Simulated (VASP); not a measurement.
# B2O3 (Cmc2_1) in VASP: a series of runs

B2O3 is run at these levels: HSE06; tasks: single point.

Program: VASP 6.6.1. These are calculated values, not measurements. Logs are shortened: lines on timing, memory, paths and dates and some standing lists are left out, and cuts for length are marked.

**1. The cell of the first run**

It takes space group Cmc2_1 (No. 36, orthorhombic). The conventional cell has a = 7.824 Å, b = 4.624 Å, c = 4.134 Å, α = 90.00°, β = 90.00°, γ = 90.00°. B (site symmetry 1) has 4 O at 1.38 to 1.51 Å within 1.8 Å. O (site symmetry m) has 2 B at 1.38 Å within 1.8 Å. O (site symmetry 1) has 3 B at 1.49 to 1.51 Å within 2.0 Å.

**2. Single point, HSE06**

File POSCAR:

```
B2O3
1.0
    3.9121834300     -2.3117572050      0.0000000000
    3.9121834300      2.3117572050      0.0000000000
    0.0000000000      0.0000000000      4.1339268750
B O
4 6
Direct
    0.0081028803      0.3231151473      0.5676482035
    0.9918971197      0.6768848527      0.0676482035
    0.3231151473      0.0081028803      0.0676482035
    0.6768848527      0.9918971197      0.5676482035
    0.7596527460      0.2403472540      0.5041975630
    0.2403472540      0.7596527460      0.0041975630
    0.9180044679      0.6596312873      0.4165545150
    0.0819955321      0.3403687127      0.9165545150
    0.6596312873      0.9180044679      0.9165545150
    0.3403687127      0.0819955321      0.4165545150
```

File INCAR.step1:

```
PREC = Accurate
ENCUT = 520
EDIFF = 1E-5
ISMEAR = 0
SIGMA = 0.01
LREAL = False
LASPH = True
NELM = 120
ALGO = Normal
ISIF = 2
LWAVE = True
LCHARG = False
NBANDS = 35
GGA = PE
GGA_COMPAT = False
LUSENCCL = False
```

File INCAR.step2:

```
PREC = Accurate
ENCUT = 520
EDIFF = 1E-6
ISMEAR = 0
SIGMA = 0.01
LREAL = False
LASPH = True
NELM = 120
ALGO = Normal
ISIF = 2
LWAVE = False
LCHARG = False
GGA = PE
LHFCALC = True
HFSCREEN = 0.2079
PRECFOCK = Fast
NBANDS = 35
ISTART = 1
GGA_COMPAT = False
LUSENCCL = False
```

File KPOINTS:

```
Automatic mesh
0
Gamma
  2 2 2
```

Potentials or basis: VASP PAW PBE potentials, release 64 (B, O).

On the command line:

```
$ cat potpaw_PBE.64/B/POTCAR potpaw_PBE.64/O/POTCAR > POTCAR
$ cp INCAR.step1 INCAR
$ mpirun -np 1 vasp_std > vasp.out
$ cp INCAR.step2 INCAR
$ mpirun -np 1 vasp_std > vasp.out
```

OUTCAR:

```text
PREC = Accurate
   ENCUT = 520
   EDIFF = 1E-6
   ISMEAR = 0
   LREAL = False
   LASPH = True
   NELM = 120
   ISIF = 2
   GGA = PE
   LHFCALC = True
   HFSCREEN = 0.2079
   PRECFOCK = Fast
   ISTART = 1

 ion  position               nearest neighbor table
   1  0.008  0.323  0.568-   5 1.38   8 1.49  10 1.51   7 1.51
   2  0.992  0.677  0.068-   6 1.38   7 1.49   9 1.51   8 1.51
   3  0.323  0.008  0.068-   6 1.38  10 1.49   8 1.51   9 1.51
   4  0.677  0.992  0.568-   5 1.38   9 1.49   7 1.51  10 1.51
   5  0.760  0.240  0.504-   1 1.38   4 1.38
   6  0.240  0.760  0.004-   2 1.38   3 1.38
   7  0.918  0.660  0.417-   2 1.49   4 1.51   1 1.51
   8  0.082  0.340  0.917-   1 1.49   3 1.51   2 1.51
   9  0.660  0.918  0.917-   4 1.49   2 1.51   3 1.51
  10  0.340  0.082  0.417-   3 1.49   1 1.51   4 1.51

  LATTYP: Found a base centered orthorhombic cell.
 ALAT       =     4.6235144100
 B/A-ratio  =     1.6922985777
 C/A-ratio  =     0.8941092226

  Lattice vectors:

 A1 = (  -3.9121834300,  -2.3117572050,   0.0000000000)
 A2 = (   3.9121834300,  -2.3117572050,   0.0000000000)
 A3 = (   0.0000000000,   0.0000000000,   4.1339268750)

Analysis of symmetry for initial positions (statically):
=====================================================================
 Subroutine PRICEL returns:
 Original cell was already a primitive cell.

 Routine SETGRP: Setting up the symmetry group for a
 base centered orthorhombic supercell.

 Subroutine GETGRP returns: Found  4 space group operations
 (whereof  2 operations were pure point group operations)
 out of a pool of  8 trial point group operations.

The static configuration has the point symmetry C_1h.
 The point group associated with its full space group is C_2v.

Analysis of symmetry for dynamics (positions and initial velocities):
=====================================================================
 Subroutine PRICEL returns:
 Original cell was already a primitive cell.

 Routine SETGRP: Setting up the symmetry group for a
 base centered orthorhombic supercell.

 Subroutine GETGRP returns: Found  4 space group operations
 (whereof  2 operations were pure point group operations)
 out of a pool of  8 trial point group operations.
[... 111 lines left out ...]
   NUPDOWN=      -1.0000    fix difference up-down
   EMIN   =  10.00;   EMAX   =-10.00  energy-range for DOS
   EFERMI =   0.00;   METHOD = LEGACY
   ISMEAR =     0;   SIGMA  =   0.01  broadening in eV -4-tet -1-fermi 0-gaus
   EFERMI_NEDOS =   21; number of points for ismear=-14 and -15
   IALGO  =     38    algorithm
   IMIX   =      1    mixing-type and parameters
     AMIX     =   0.40;   BMIX     =  1.00
     AMIX_MAG =   1.60;   BMIX_MAG =  1.00
  volume/ion in A,a.u.               =       7.48        50.46
  Fermi-wavevector in a.u.,A,eV,Ry     =   1.412225  2.668718 27.135173  1.994379
  Thomas-Fermi vector in A             =   2.533995
   LORBIT       =      0    0 simple, 1 ext, 2 COOP (PROOUT), +10 PAW based schemes
   GGA     = PE    functional components
   LHFCALC =     T    Hartree Fock is set to
   PRECFOCK=fast      Normal, Fast or Accurate (Low or Medium for compatibility)
   ENCUT4O =  -1.0   cutoff for four orbital integrals eV
   NKREDX  =     1    reduce k-point grid by
   NKREDY  =     1    reduce k-point grid by
   NKREDZ  =     1    reduce k-point grid by
   AEXX    =    0.2500 exact exchange contribution
   HFSCREEN=    0.2079 screening length (either q_TF or 0.3 A-1)
   HFSCREENC=   0.2079 screening length for correlation (either q_TF or 0.3 A-1)
   ENCUTFOCK=  -1.0 apply spherical cutoff to Coloumb kernel
   IVDW    =     0    specifies the selected vdW correction
   LEPSILON=     F    determine dielectric tensor
   LRPA    =     F    only Hartree local field effects (RPA)
 non-spin polarized calculation
 Gauss-broadening in eV      SIGMA  =   0.01
  energy-cutoff  :      520.00
  volume of cell :       74.77
 maximum number of plane-waves:      2061
 NGX is ok and might be reduce to    36
  NGX = 20; NGY = 20; NGZ = 18

 number of electron      47.9999991 magnetization

 Free energy of the ion-electron system (eV)
  ---------------------------------------------------
  ext. energy  EPLUGINS =         0.00000000
  ---------------------------------------------------
  free energy    TOTEN  =       -96.70155133 eV

  energy without entropy =      -96.70155133  energy(sigma->0) =      -96.70155133

 E-fermi :   1.4964     XC(G=0):  -9.0955

 val. band max:        1.3653950852   @ k =   0.0000   0.0000   0.5000
 cond. band min:      12.0466477014   @ k =   0.0000   0.0000   0.0000
 fundamental gap:     10.6812526162
 Fermi energy:         1.4963763738

 k-point     1 :       0.0000    0.0000    0.0000
  band No.  band energies     occupation
      1     -22.3895      2.00000
      2     -19.2617      2.00000
      3     -19.1359      2.00000
      4     -18.8932      2.00000
      5     -17.9645      2.00000
      6     -17.8347      2.00000
[... 217 lines left out ...]
     34      17.5760      0.00000
     35      17.6725      0.00000

------------------------ aborting loop because EDIFF is reached ----------------------------------------

  FORCE on cell =-STRESS in cart. coord.  units (eV):
  Direction    XX          YY          ZZ          XY          YZ          ZX
  --------------------------------------------------------------------------------------
  -------------------------------------------------------------------------------------
  Total       -0.6479353     -0.2275349     -0.4146724      0.0000000      0.0000000      0.0000000
  in kB      -13.8831491     -4.8753341     -8.8850841      0.0000000      0.0000000      0.0000000
  external PRESSURE =      -9.2145224 kB  Pullay stress =       0.0000000 kB

 VOLUME and BASIS-vectors are now :
 -----------------------------------------------------------------------------
  energy-cutoff  :      520.00
  volume of cell :       74.77
      direct lattice vectors                 reciprocal lattice vectors
     3.912183430 -2.311757205  0.000000000     0.127805868 -0.216285689  0.000000000
     3.912183430  2.311757205  0.000000000     0.127805868  0.216285689 -0.000000000
     0.000000000  0.000000000  4.133926875    -0.000000000  0.000000000  0.241900747

 POSITION                                       TOTAL-FORCE (eV/Angst)
 -----------------------------------------------------------------------------------
      1.29579      0.72823      2.34662         0.005871      0.038252     -0.015990
      6.52858     -0.72823      0.27965        -0.005871     -0.038252     -0.015990
      1.29579     -0.72823      0.27965         0.005871     -0.038252     -0.015990
      6.52858      0.72823      2.34662        -0.005871      0.038252     -0.015990
      3.91218     -1.20051      2.08432         0.000000      0.003182     -0.000923
      3.91218      1.20051      0.01735         0.000000     -0.003182     -0.000923
      6.17200     -0.59730      1.72201        -0.012832     -0.021579      0.016451
      1.65237      0.59730      3.78897         0.012832      0.021579      0.016451
      6.17200      0.59730      3.78897        -0.012832      0.021579      0.016451
      1.65237     -0.59730      1.72201         0.012832     -0.021579      0.016451
 -----------------------------------------------------------------------------------
    total drift:                                0.000005     -0.000003     -0.001432

  FREE ENERGIE OF THE ION-ELECTRON SYSTEM (eV)
  ---------------------------------------------------
  free  energy   TOTEN  =       -96.7015513264 eV

  energy  without entropy=      -96.7015513264  energy(sigma->0) =      -96.70155133
```

OUTCAR.step1:

```text
PREC = Accurate
   ENCUT = 520
   EDIFF = 1E-5
   ISMEAR = 0
   LREAL = False
[... 464 lines left out ...]
      6.17200     -0.59730      1.72201         0.052106     -0.079606      0.075106
      1.65237      0.59730      3.78897        -0.052106      0.079606      0.075106
      6.17200      0.59730      3.78897         0.052106      0.079606      0.075106
      1.65237     -0.59730      1.72201        -0.052106     -0.079606      0.075106
 -----------------------------------------------------------------------------------
    total drift:                               -0.000001     -0.000000      0.000428

  FREE ENERGIE OF THE ION-ELECTRON SYSTEM (eV)
  ---------------------------------------------------
  free  energy   TOTEN  =       -80.0424055793 eV

  energy  without entropy=      -80.0424055793  energy(sigma->0) =      -80.04240558
```

It took 4.9 min on 1 × NVIDIA H100 80GB with 1 thread of AMD EPYC 7R13 (Zen 3), shared host; peak memory 1.2 GiB.

What came out:

* Free energy: -96.7016 eV
* Pressure: -0.9 GPa
* Largest force: 0.042 eV/Å
* Band gap on the k mesh: 10.68 eV (least direct gap 10.85 eV)

Forces on the atoms (eV/Å):
```
B    0.006  0.038 -0.016
B   -0.006 -0.038 -0.016
B    0.006 -0.038 -0.016
B   -0.006  0.038 -0.016
O    0.000  0.003 -0.001
O    0.000 -0.003 -0.001
O   -0.013 -0.022  0.016
O    0.013  0.022  0.016
O   -0.013  0.022  0.016
O    0.013 -0.022  0.016
```

Caveat: the k points lie up to 0.79 Å⁻¹ apart; the PAW data sets were made with another functional, which shifts forces and pressure a little.

**3. Single point, HSE06**

File POSCAR:

```
B2O3
1.0
    3.9121834300     -2.3117572050      0.0000000000
    3.9121834300      2.3117572050      0.0000000000
    0.0000000000      0.0000000000      4.1339268750
B O
4 6
Direct
    0.0062700000      0.3239380000      0.5676880000
    0.9937300000      0.6760620000      0.0676880000
    0.3239380000      0.0062700000      0.0676880000
    0.6760620000      0.9937300000      0.5676880000
    0.7551020000      0.2448980000      0.5000030000
    0.2448980000      0.7551020000      0.0000030000
    0.9209500000      0.6603250000      0.4186120000
    0.0790500000      0.3396750000      0.9186120000
    0.6603250000      0.9209500000      0.9186120000
    0.3396750000      0.0790500000      0.4186120000
```

File INCAR.step1:

```
PREC = Accurate
ENCUT = 520
EDIFF = 1E-5
ISMEAR = 0
SIGMA = 0.01
LREAL = F
LASPH = T
NELM = 120
ALGO = Normal
ISIF = 2
LWAVE = T
LCHARG = F
NBANDS = 35
GGA = PE
GGA_COMPAT = F
LUSENCCL = F
```

File INCAR.step2:

```
PREC = Accurate
ENCUT = 520
EDIFF = 1E-6
ISMEAR = 0
SIGMA = 0.01
LREAL = F
LASPH = T
NELM = 120
ALGO = Normal
ISIF = 2
LWAVE = F
LCHARG = F
GGA = PE
LHFCALC = T
HFSCREEN = 0.2079
PRECFOCK = Fast
NBANDS = 35
ISTART = 1
GGA_COMPAT = F
LUSENCCL = F
```

File KPOINTS:

```
regular mesh
0
Gamma
  2 2 2
```

Potentials or basis: VASP PAW PBE potentials, release 64 (B, O).

On the command line:

```
$ cat potpaw_PBE.64/B/POTCAR potpaw_PBE.64/O/POTCAR > POTCAR
$ cp INCAR.step1 INCAR
$ mpirun -np 1 vasp_std > vasp.out
$ cp INCAR.step2 INCAR
$ mpirun -np 1 vasp_std > vasp.out
```

OUTCAR:

```text
PREC = Accurate
   ENCUT = 520
   EDIFF = 1E-6
   ISMEAR = 0
   LREAL = F
   LASPH = T
   NELM = 120
   ISIF = 2
   GGA = PE
   LHFCALC = T
   HFSCREEN = 0.2079
   PRECFOCK = Fast
   ISTART = 1

 ion  position               nearest neighbor table
   1  0.006  0.324  0.568-   5 1.38   8 1.50  10 1.51   7 1.51
   2  0.994  0.676  0.068-   6 1.38   7 1.50   9 1.51   8 1.51
   3  0.324  0.006  0.068-   6 1.38  10 1.50   8 1.51   9 1.51
   4  0.676  0.994  0.568-   5 1.38   9 1.50   7 1.51  10 1.51
   5  0.755  0.245  0.500-   1 1.38   4 1.38
   6  0.245  0.755  0.000-   2 1.38   3 1.38
   7  0.921  0.660  0.419-   2 1.50   4 1.51   1 1.51
   8  0.079  0.340  0.919-   1 1.50   3 1.51   2 1.51
   9  0.660  0.921  0.919-   4 1.50   2 1.51   3 1.51
  10  0.340  0.079  0.419-   3 1.50   1 1.51   4 1.51

  LATTYP: Found a base centered orthorhombic cell.
 ALAT       =     4.6235144100
 B/A-ratio  =     1.6922985777
 C/A-ratio  =     0.8941092226

[... 193 lines left out ...]
 Fermi energy:         1.5074150576

 k-point     1 :       0.0000    0.0000    0.0000
  band No.  band energies     occupation
      1     -22.3381      2.00000
      2     -19.2253      2.00000
      3     -19.0952      2.00000
      4     -18.8676      2.00000
      5     -17.9301      2.00000
      6     -17.8040      2.00000
[... 217 lines left out ...]
     34      17.4719      0.00000
     35      17.5135      0.00000

------------------------ aborting loop because EDIFF is reached ----------------------------------------

  FORCE on cell =-STRESS in cart. coord.  units (eV):
  Direction    XX          YY          ZZ          XY          YZ          ZX
  --------------------------------------------------------------------------------------
  -------------------------------------------------------------------------------------
  Total       -1.5672734     -1.1153755     -1.1460064      0.0000000      0.0000000      0.0000000
  in kB      -33.5815814    -23.8988752    -24.5551967      0.0000000      0.0000000      0.0000000
  external PRESSURE =     -27.3452178 kB  Pullay stress =       0.0000000 kB

 VOLUME and BASIS-vectors are now :
 -----------------------------------------------------------------------------
  energy-cutoff  :      520.00
  volume of cell :       74.77
      direct lattice vectors                 reciprocal lattice vectors
     3.912183430 -2.311757205  0.000000000     0.127805868 -0.216285689  0.000000000
     3.912183430  2.311757205  0.000000000     0.127805868  0.216285689 -0.000000000
     0.000000000  0.000000000  4.133926875    -0.000000000  0.000000000  0.241900747

 POSITION                                       TOTAL-FORCE (eV/Angst)
 -----------------------------------------------------------------------------------
      1.29183      0.73437      2.34678        -0.002223      0.021566      0.011511
      6.53253     -0.73437      0.27982         0.002223     -0.021566      0.011511
      1.29183     -0.73437      0.27982        -0.002223     -0.021566      0.011511
      6.53253      0.73437      2.34678         0.002223      0.021566      0.011511
      3.91218     -1.17947      2.06698        -0.000000     -0.141627      0.140234
      3.91218      1.17947      0.00001        -0.000000      0.141627      0.140234
      6.18624     -0.60250      1.73051        -0.018324      0.021433     -0.081628
      1.63813      0.60250      3.79747         0.018324     -0.021433     -0.081628
      6.18624      0.60250      3.79747        -0.018324     -0.021433     -0.081628
      1.63813     -0.60250      1.73051         0.018324      0.021433     -0.081628
 -----------------------------------------------------------------------------------
    total drift:                               -0.000003     -0.000008      0.000918

  FREE ENERGIE OF THE ION-ELECTRON SYSTEM (eV)
  ---------------------------------------------------
  free  energy   TOTEN  =       -96.6950524171 eV

  energy  without entropy=      -96.6950524171  energy(sigma->0) =      -96.69505242
```

OSZICAR.step1:

```text
N       E                     dE             d eps       ncg     rms          rms(c)
DAV:   1     0.239035493554E+03    0.23904E+03   -0.26657E+04   420   0.134E+03
DAV:   2    -0.737767735267E+02   -0.31281E+03   -0.30577E+03   532   0.326E+02
DAV:   3    -0.855430908096E+02   -0.11766E+02   -0.11723E+02   552   0.615E+01
DAV:   4    -0.856497662346E+02   -0.10668E+00   -0.10656E+00   520   0.637E+00
DAV:   5    -0.856510720813E+02   -0.13058E-02   -0.13054E-02   544   0.691E-01    0.163E+01
DAV:   6    -0.801268339127E+02    0.55242E+01   -0.17574E+01   504   0.242E+01    0.595E+00
DAV:   7    -0.800659929969E+02    0.60841E-01   -0.84708E-01   544   0.518E+00    0.358E+00
DAV:   8    -0.800657099555E+02    0.28304E-03   -0.18717E-01   512   0.282E+00    0.613E-01
DAV:   9    -0.800589308032E+02    0.67792E-02   -0.17440E-02   536   0.949E-01    0.241E-01
DAV:  10    -0.800591568236E+02   -0.22602E-03   -0.10230E-02   536   0.580E-01    0.121E-01
DAV:  11    -0.800592378860E+02   -0.81062E-04   -0.15943E-03   504   0.279E-01    0.237E-02
DAV:  12    -0.800592417219E+02   -0.38359E-05   -0.13995E-04   528   0.820E-02    0.110E-02
DAV:  13    -0.800592475065E+02   -0.57846E-05   -0.12560E-05   344   0.233E-02
   1 F= -.80059248E+02 E0= -.80059248E+02  d E =-.182962E-81
```

Run time: 4.9 min. Hardware: 1 × NVIDIA H100 80GB with 1 thread of AMD EPYC 7R13 (Zen 3), shared host; peak memory 1.2 GiB.

What came out:

| Item | Value |
| --- | --- |
| Free energy | -96.6951 eV |
| Pressure | -2.7 GPa |
| Largest force | 0.199 eV/Å |
| Band gap on the k mesh | 10.70 eV (least direct gap 10.86 eV) |

Forces on the atoms (eV/Å):
```
B   -0.002  0.022  0.012
B    0.002 -0.022  0.012
B   -0.002 -0.022  0.012
B    0.002  0.022  0.012
O    0.000 -0.142  0.140
O    0.000  0.142  0.140
O   -0.018  0.021 -0.082
O    0.018 -0.021 -0.082
O   -0.018 -0.021 -0.082
O    0.018  0.021 -0.082
```

Caveat: the k points lie up to 0.79 Å⁻¹ apart; the PAW data sets were made with another functional, which shifts forces and pressure a little.
